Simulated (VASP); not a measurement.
# Li3Au (Fm-3m) in VASP: further runs, part 2 of 2

VASP 6.6.1.

## Step 3: Single point, PBEsol (volume scaled by 1.01)

The input, INCAR:

```
SYSTEM = Li3Au
  PREC = Accurate
  ENCUT = 520
  EDIFF = 1E-7
  ISMEAR = -1
  SIGMA = 0.03
  LREAL = .FALSE.
  LASPH = .TRUE.
  NELM = 60
  ALGO = Normal
  ISIF = 2
  LWAVE = .FALSE.
  LCHARG = .FALSE.
  GGA = PS
  NBANDS = 18
```

The input, KPOINTS:

```
Automatic mesh
0
G
  10 10 10
  0 0 0
```

The input, POSCAR:

```
Li3Au
1.0
    0.0000000000      3.1614685154      3.1614685154
    3.1614685154      0.0000000000      3.1614685154
    3.1614685154      3.1614685154      0.0000000000
Li Au
3 1
Direct
    0.2500000000      0.2500000000      0.2500000000
    0.7500000000      0.7500000000      0.7500000000
    0.5000000000      0.5000000000      0.5000000000
    0.0000000000      0.0000000000      0.0000000000
```

Potentials or basis: VASP PAW PBE potentials, release 64 (Li_sv, Au).

Launch:

```bash
$ cat potpaw_PBE.64/Li_sv/POTCAR potpaw_PBE.64/Au/POTCAR > POTCAR
$ mpirun -np 1 vasp_std > vasp.out
```

Run time: 1.8 min. Hardware: 1 thread of AMD EPYC 7R13, shared host; peak memory 0.2 GiB.

The run converged. Its results:

```
Free energy            : -11.2879 eV
Band gap on the k mesh : zero (band 10 reaches 7.43 eV, above the bottom of band 11 at 2.80 eV)
```

Levels at points of the mesh, in eV from the Fermi level:
```
           k point  band 7  band 8  band 9  band 10  band 11  band 12  band 13  band 14
(0.00, 0.00, 0.00)   -4.42   -4.06   -4.06     3.98     3.98     3.98     5.79     5.79
(0.50, 0.00, 0.00)   -3.96   -3.96   -3.57    -2.05     2.99     2.99     4.46     4.46
(0.50, 0.50, 0.00)   -3.96   -3.92   -3.12    -1.33     0.08     0.08     3.79     6.22
```

Caveat: the cell differs from its parent crystal (volume scaled by 1.01); the cutoff is under 1.25 times the usual one of these potentials, so pressure, stress and relaxed cells hold a basis-set (Pulay) error; the PAW data sets were made with another functional, which shifts forces and pressure a little; spin-orbit coupling is left out, which moves the levels of the heavy elements.

## Step 4: Single point, PBEsol (volume scaled by 1.04)

The input, INCAR:

```
PREC     = Accurate       # precision mode
ENCUT    = 520            # plane-wave cutoff, eV
EDIFF    = 1E-7           # SCF threshold, eV
ISMEAR   = -1             # smearing method
SIGMA    = 0.03           # smearing width, eV
LREAL    = False          # projectors in reciprocal space
LASPH    = True           # aspherical terms in the spheres
NELM     = 80             # most SCF steps
ALGO     = Normal         # electronic algorithm
ISIF     = 2              # what is computed and relaxed
LWAVE    = False          # write WAVECAR
LCHARG   = True           # write CHGCAR
GGA      = PS             # functional
LELF     = True           # ELF
LVHAR    = True         
NBANDS   = 18             # bands
```

The input, KPOINTS:

```
Automatic mesh
0
Gamma
  10 10 10
```

The input, POSCAR:

```
Li3Au
1.0
    0.0000000000      3.1924652814      3.1924652814
    3.1924652814      0.0000000000      3.1924652814
    3.1924652814      3.1924652814      0.0000000000
Li Au
3 1
Direct
    0.2500000000      0.2500000000      0.2500000000
    0.7500000000      0.7500000000      0.7500000000
    0.5000000000      0.5000000000      0.5000000000
    0.0000000000      0.0000000000      0.0000000000
```

Launch:

```bash
$ cat potpaw_PBE.64/Li_sv/POTCAR potpaw_PBE.64/Au/POTCAR > POTCAR
$ mpirun -np 1 vasp_std > vasp.out
```

Run time: 1.7 min. Hardware: 1 thread of AMD EPYC 7R13, shared host; peak memory 0.2 GiB.

It converged, with:

```
Free energy            : -11.2642 eV
Band gap on the k mesh : zero (band 10 reaches 7.19 eV, above the bottom of band 11 at 2.63 eV)
```

Levels at points of the mesh, in eV from the Fermi level:
| k point | band 7 | band 8 | band 9 | band 10 | band 11 | band 12 | band 13 | band 14 |
| --- | --- | --- | --- | --- | --- | --- | --- | --- |
| (0.00, 0.00, 0.00) | -4.35 | -4.01 | -4.01 | 3.91 | 3.91 | 3.91 | 5.66 | 5.66 |
| (0.50, 0.00, 0.00) | -3.92 | -3.92 | -3.54 | -2.03 | 2.95 | 2.95 | 4.36 | 4.36 |
| (0.50, 0.50, 0.00) | -3.92 | -3.87 | -3.10 | -1.32 | 0.10 | 0.10 | 3.64 | 6.03 |

Caveat: the cell differs from its parent crystal (volume scaled by 1.04); the cutoff is under 1.25 times the usual one of these potentials, so pressure, stress and relaxed cells hold a basis-set (Pulay) error; the PAW data sets were made with another functional, which shifts forces and pressure a little; spin-orbit coupling is left out, which moves the levels of the heavy elements.

## Step 5: Single point, PBEsol

This run uses another cell than the first one, of 15.64 Å³/atom, 1.020 times its volume.

The input, INCAR:

```
SYSTEM = Li3Au
  ALGO = Normal
  EDIFF = 1E-6
  ENCUT = 520
  GGA = PS
  ISIF = 2
  ISMEAR = -1
  LASPH = .TRUE.
  LCHARG = .TRUE.
  LELF = .TRUE.
  LREAL = .FALSE.
  LVHAR = .TRUE.
  LWAVE = .FALSE.
  NBANDS = 18
  NELM = 60
  PREC = Accurate
  SIGMA = 0.03
```

The input, KPOINTS:

```
k-points
0
G
  10 10 10
  0 0 0
```

The input, POSCAR:

```
Li3Au
1.0
    0.0000000000      3.1510000000      3.1510000000
    3.1510000000      0.0000000000      3.1510000000
    3.1510000000      3.1510000000      0.0000000000
Li Au
3 1
Direct
    0.2500000000      0.2500000000      0.2500000000
    0.7500000000      0.7500000000      0.7500000000
    0.5000000000      0.5000000000      0.5000000000
    0.0000000000      0.0000000000      0.0000000000
```

Launch:

```bash
$ cat potpaw_PBE.64/Li_sv/POTCAR potpaw_PBE.64/Au/POTCAR > POTCAR
$ mpirun -np 1 vasp_std > vasp.out
```

Run time: 36 s. Hardware: 1 thread of Intel Xeon Platinum 8375C at 2.90GHz (Ice Lake), shared host; peak memory 0.22 GiB.

Results (log left out):

```
Free energy            : -11.2936 eV
Band gap on the k mesh : zero (band 10 reaches 7.51 eV, above the bottom of band 11 at 2.86 eV)
```

Levels at points of the mesh, in eV from the Fermi level:
```
           k point  band 7  band 8  band 9  band 10  band 11  band 12  band 13  band 14
(0.00, 0.00, 0.00)   -4.45   -4.08   -4.08     4.00     4.00     4.00     5.83     5.83
(0.50, 0.00, 0.00)   -3.98   -3.98   -3.57    -2.06     3.01     3.01     4.50     4.50
(0.50, 0.50, 0.00)   -3.98   -3.93   -3.12    -1.34     0.08     0.08     3.84     6.28
```

Caveat: the cutoff is under 1.25 times the usual one of these potentials, so pressure, stress and relaxed cells hold a basis-set (Pulay) error; the PAW data sets were made with another functional, which shifts forces and pressure a little; spin-orbit coupling is left out, which moves the levels of the heavy elements.

## Step 6: Single point, PBEsol (volume scaled by 0.96)

The input, INCAR:

```
  ALGO = Normal
  EDIFF = 1E-6
  ENCUT = 520
  GGA = PS
  ISIF = 2
  ISMEAR = -1
  LASPH = True
  LCHARG = True
  LELF = True
  LREAL = False
  LVHAR = True
  LWAVE = False
  NBANDS = 18
  NELM = 100
  PREC = Accurate
  SIGMA = 0.03
```

The input, KPOINTS:

```
k-points
0
Gamma
  10 10 10
```

The input, POSCAR:

```
Li3Au
1.0
    0.0000000000      3.1084136985      3.1084136985
    3.1084136985      0.0000000000      3.1084136985
    3.1084136985      3.1084136985      0.0000000000
Li Au
3 1
Direct
    0.2500000000      0.2500000000      0.2500000000
    0.7500000000      0.7500000000      0.7500000000
    0.5000000000      0.5000000000      0.5000000000
    0.0000000000      0.0000000000      0.0000000000
```

Potentials or basis: VASP PAW PBE potentials, release 64 (Li_sv, Au).

Launch:

```bash
$ cat potpaw_PBE.64/Li_sv/POTCAR potpaw_PBE.64/Au/POTCAR > POTCAR
$ mpirun -np 1 vasp_std > vasp.out
```

OUTCAR:

```text
EDIFF = 1E-6
   ENCUT = 520
   GGA = PS
   ISIF = 2
   ISMEAR = -1
   LASPH = True
   LREAL = False
   NELM = 100
   PREC = Accurate

 ion  position               nearest neighbor table
   1  0.250  0.250  0.250-   4 2.69   4 2.69   4 2.69   4 2.69
   2  0.750  0.750  0.750-   4 2.69   4 2.69   4 2.69   4 2.69
   3  0.500  0.500  0.500-
   4  0.000  0.000  0.000-   1 2.69   2 2.69   2 2.69   2 2.69   2 2.69   1 2.69   1 2.69   1 2.69

  LATTYP: Found a face centered cubic cell.
[... 694 lines left out ...]
     17      14.9750      0.00000
     18      15.8814      0.00000

 [... further k-points ...]
[... 5 lines left out ...]
  --------------------------------------------------------------------------------------
  -------------------------------------------------------------------------------------
  Total       -0.0364782     -0.0364782     -0.0364782     -0.0000000      0.0000000      0.0000000
  in kB       -0.9729668     -0.9729668     -0.9729668     -0.0000000      0.0000000      0.0000000
  external PRESSURE =      -0.9729668 kB  Pullay stress =       0.0000000 kB

 VOLUME and BASIS-vectors are now :
 -----------------------------------------------------------------------------
  energy-cutoff  :      520.00
  volume of cell :       60.07
      direct lattice vectors                 reciprocal lattice vectors
     0.000000000  3.108413699  3.108413699    -0.160853750  0.160853750  0.160853750
     3.108413699  0.000000000  3.108413699     0.160853750 -0.160853750  0.160853750
     3.108413699  3.108413699  0.000000000     0.160853750  0.160853750 -0.160853750

 POSITION                                       TOTAL-FORCE (eV/Angst)
 -----------------------------------------------------------------------------------
      1.55421      1.55421      1.55421         0.000000      0.000000      0.000000
      4.66262      4.66262      4.66262        -0.000000     -0.000000     -0.000000
      3.10841      3.10841      3.10841        -0.000000     -0.000000     -0.000000
      0.00000      0.00000      0.00000        -0.000000     -0.000000     -0.000000
 -----------------------------------------------------------------------------------
    total drift:                               -0.000000      0.000000      0.000000

  FREE ENERGIE OF THE ION-ELECTRON SYSTEM (eV)
  ---------------------------------------------------
  free  energy   TOTEN  =       -11.3034137692 eV

  energy  without entropy=      -11.3003255585  energy(sigma->0) =      -11.30186966
```

stdout:

```text
POSCAR found type information on POSCAR LiAu
 POSCAR found :  2 types and       4 ions
 scaLAPACK will be used
 -----------------------------------------------------------------------------
|                                                                             |
|                                                                             |
|     You enforced a specific xc type in the INCAR file but a different       |
|     I HOPE YOU KNOW WHAT YOU ARE DOING!                                     |
|                                                                             |
 -----------------------------------------------------------------------------

 LDA part: xc-table for (Slater+PW92), standard interpolation
 POSCAR, INCAR and KPOINTS ok, starting setup
 FFT: planning ... GRIDC
 FFT: planning ... GRID_SOFT
 FFT: planning ... GRID
 WAVECAR not read
 entering main loop
```

Run time: 44 s. Hardware: 1 thread of Intel Xeon Platinum 8259CL at 2.50GHz (Skylake/Cascade Lake), shared host; peak memory 0.22 GiB.

What came out:

| Item | Value |
| --- | --- |
| Free energy | -11.3034 eV |
| Band gap on the k mesh | zero (band 10 reaches 7.86 eV, above the bottom of band 11 at 3.11 eV) |

Caveat: the cell differs from its parent crystal (volume scaled by 0.96); the cutoff is under 1.25 times the usual one of these potentials, so pressure, stress and relaxed cells hold a basis-set (Pulay) error; the PAW data sets were made with another functional, which shifts forces and pressure a little; spin-orbit coupling is left out, which moves the levels of the heavy elements.

## Step 7: Summary

```csv
cell,gap on the mesh (eV)
"a = 4.426 Å, angles 60.0°, 4 atoms",none
"a = 4.471 Å, angles 60.0°, 4 atoms",none
"a = 4.515 Å, angles 60.0°, 4 atoms",none
"a = 4.456 Å, angles 60.0°, 4 atoms",none
"a = 4.396 Å, angles 60.0°, 4 atoms",none
```

Alike in all rows: task single point; level PBEsol; potentials or basis VASP PAW PBE potentials, release 64 (Li_sv, Au); no spin polarisation; k mesh 10 × 10 × 10; cutoff (eV) 520; smearing fermi-dirac 0.03 eV.

Caveats: the cutoff is under 1.25 times the usual one of these potentials, so pressure, stress and relaxed cells hold a basis-set (Pulay) error; the PAW data sets were made with another functional, which shifts forces and pressure a little; spin-orbit coupling is left out, which moves the levels of the heavy elements.

Total energies depend on the potentials used, so only differences within one code and one set of settings carry meaning.
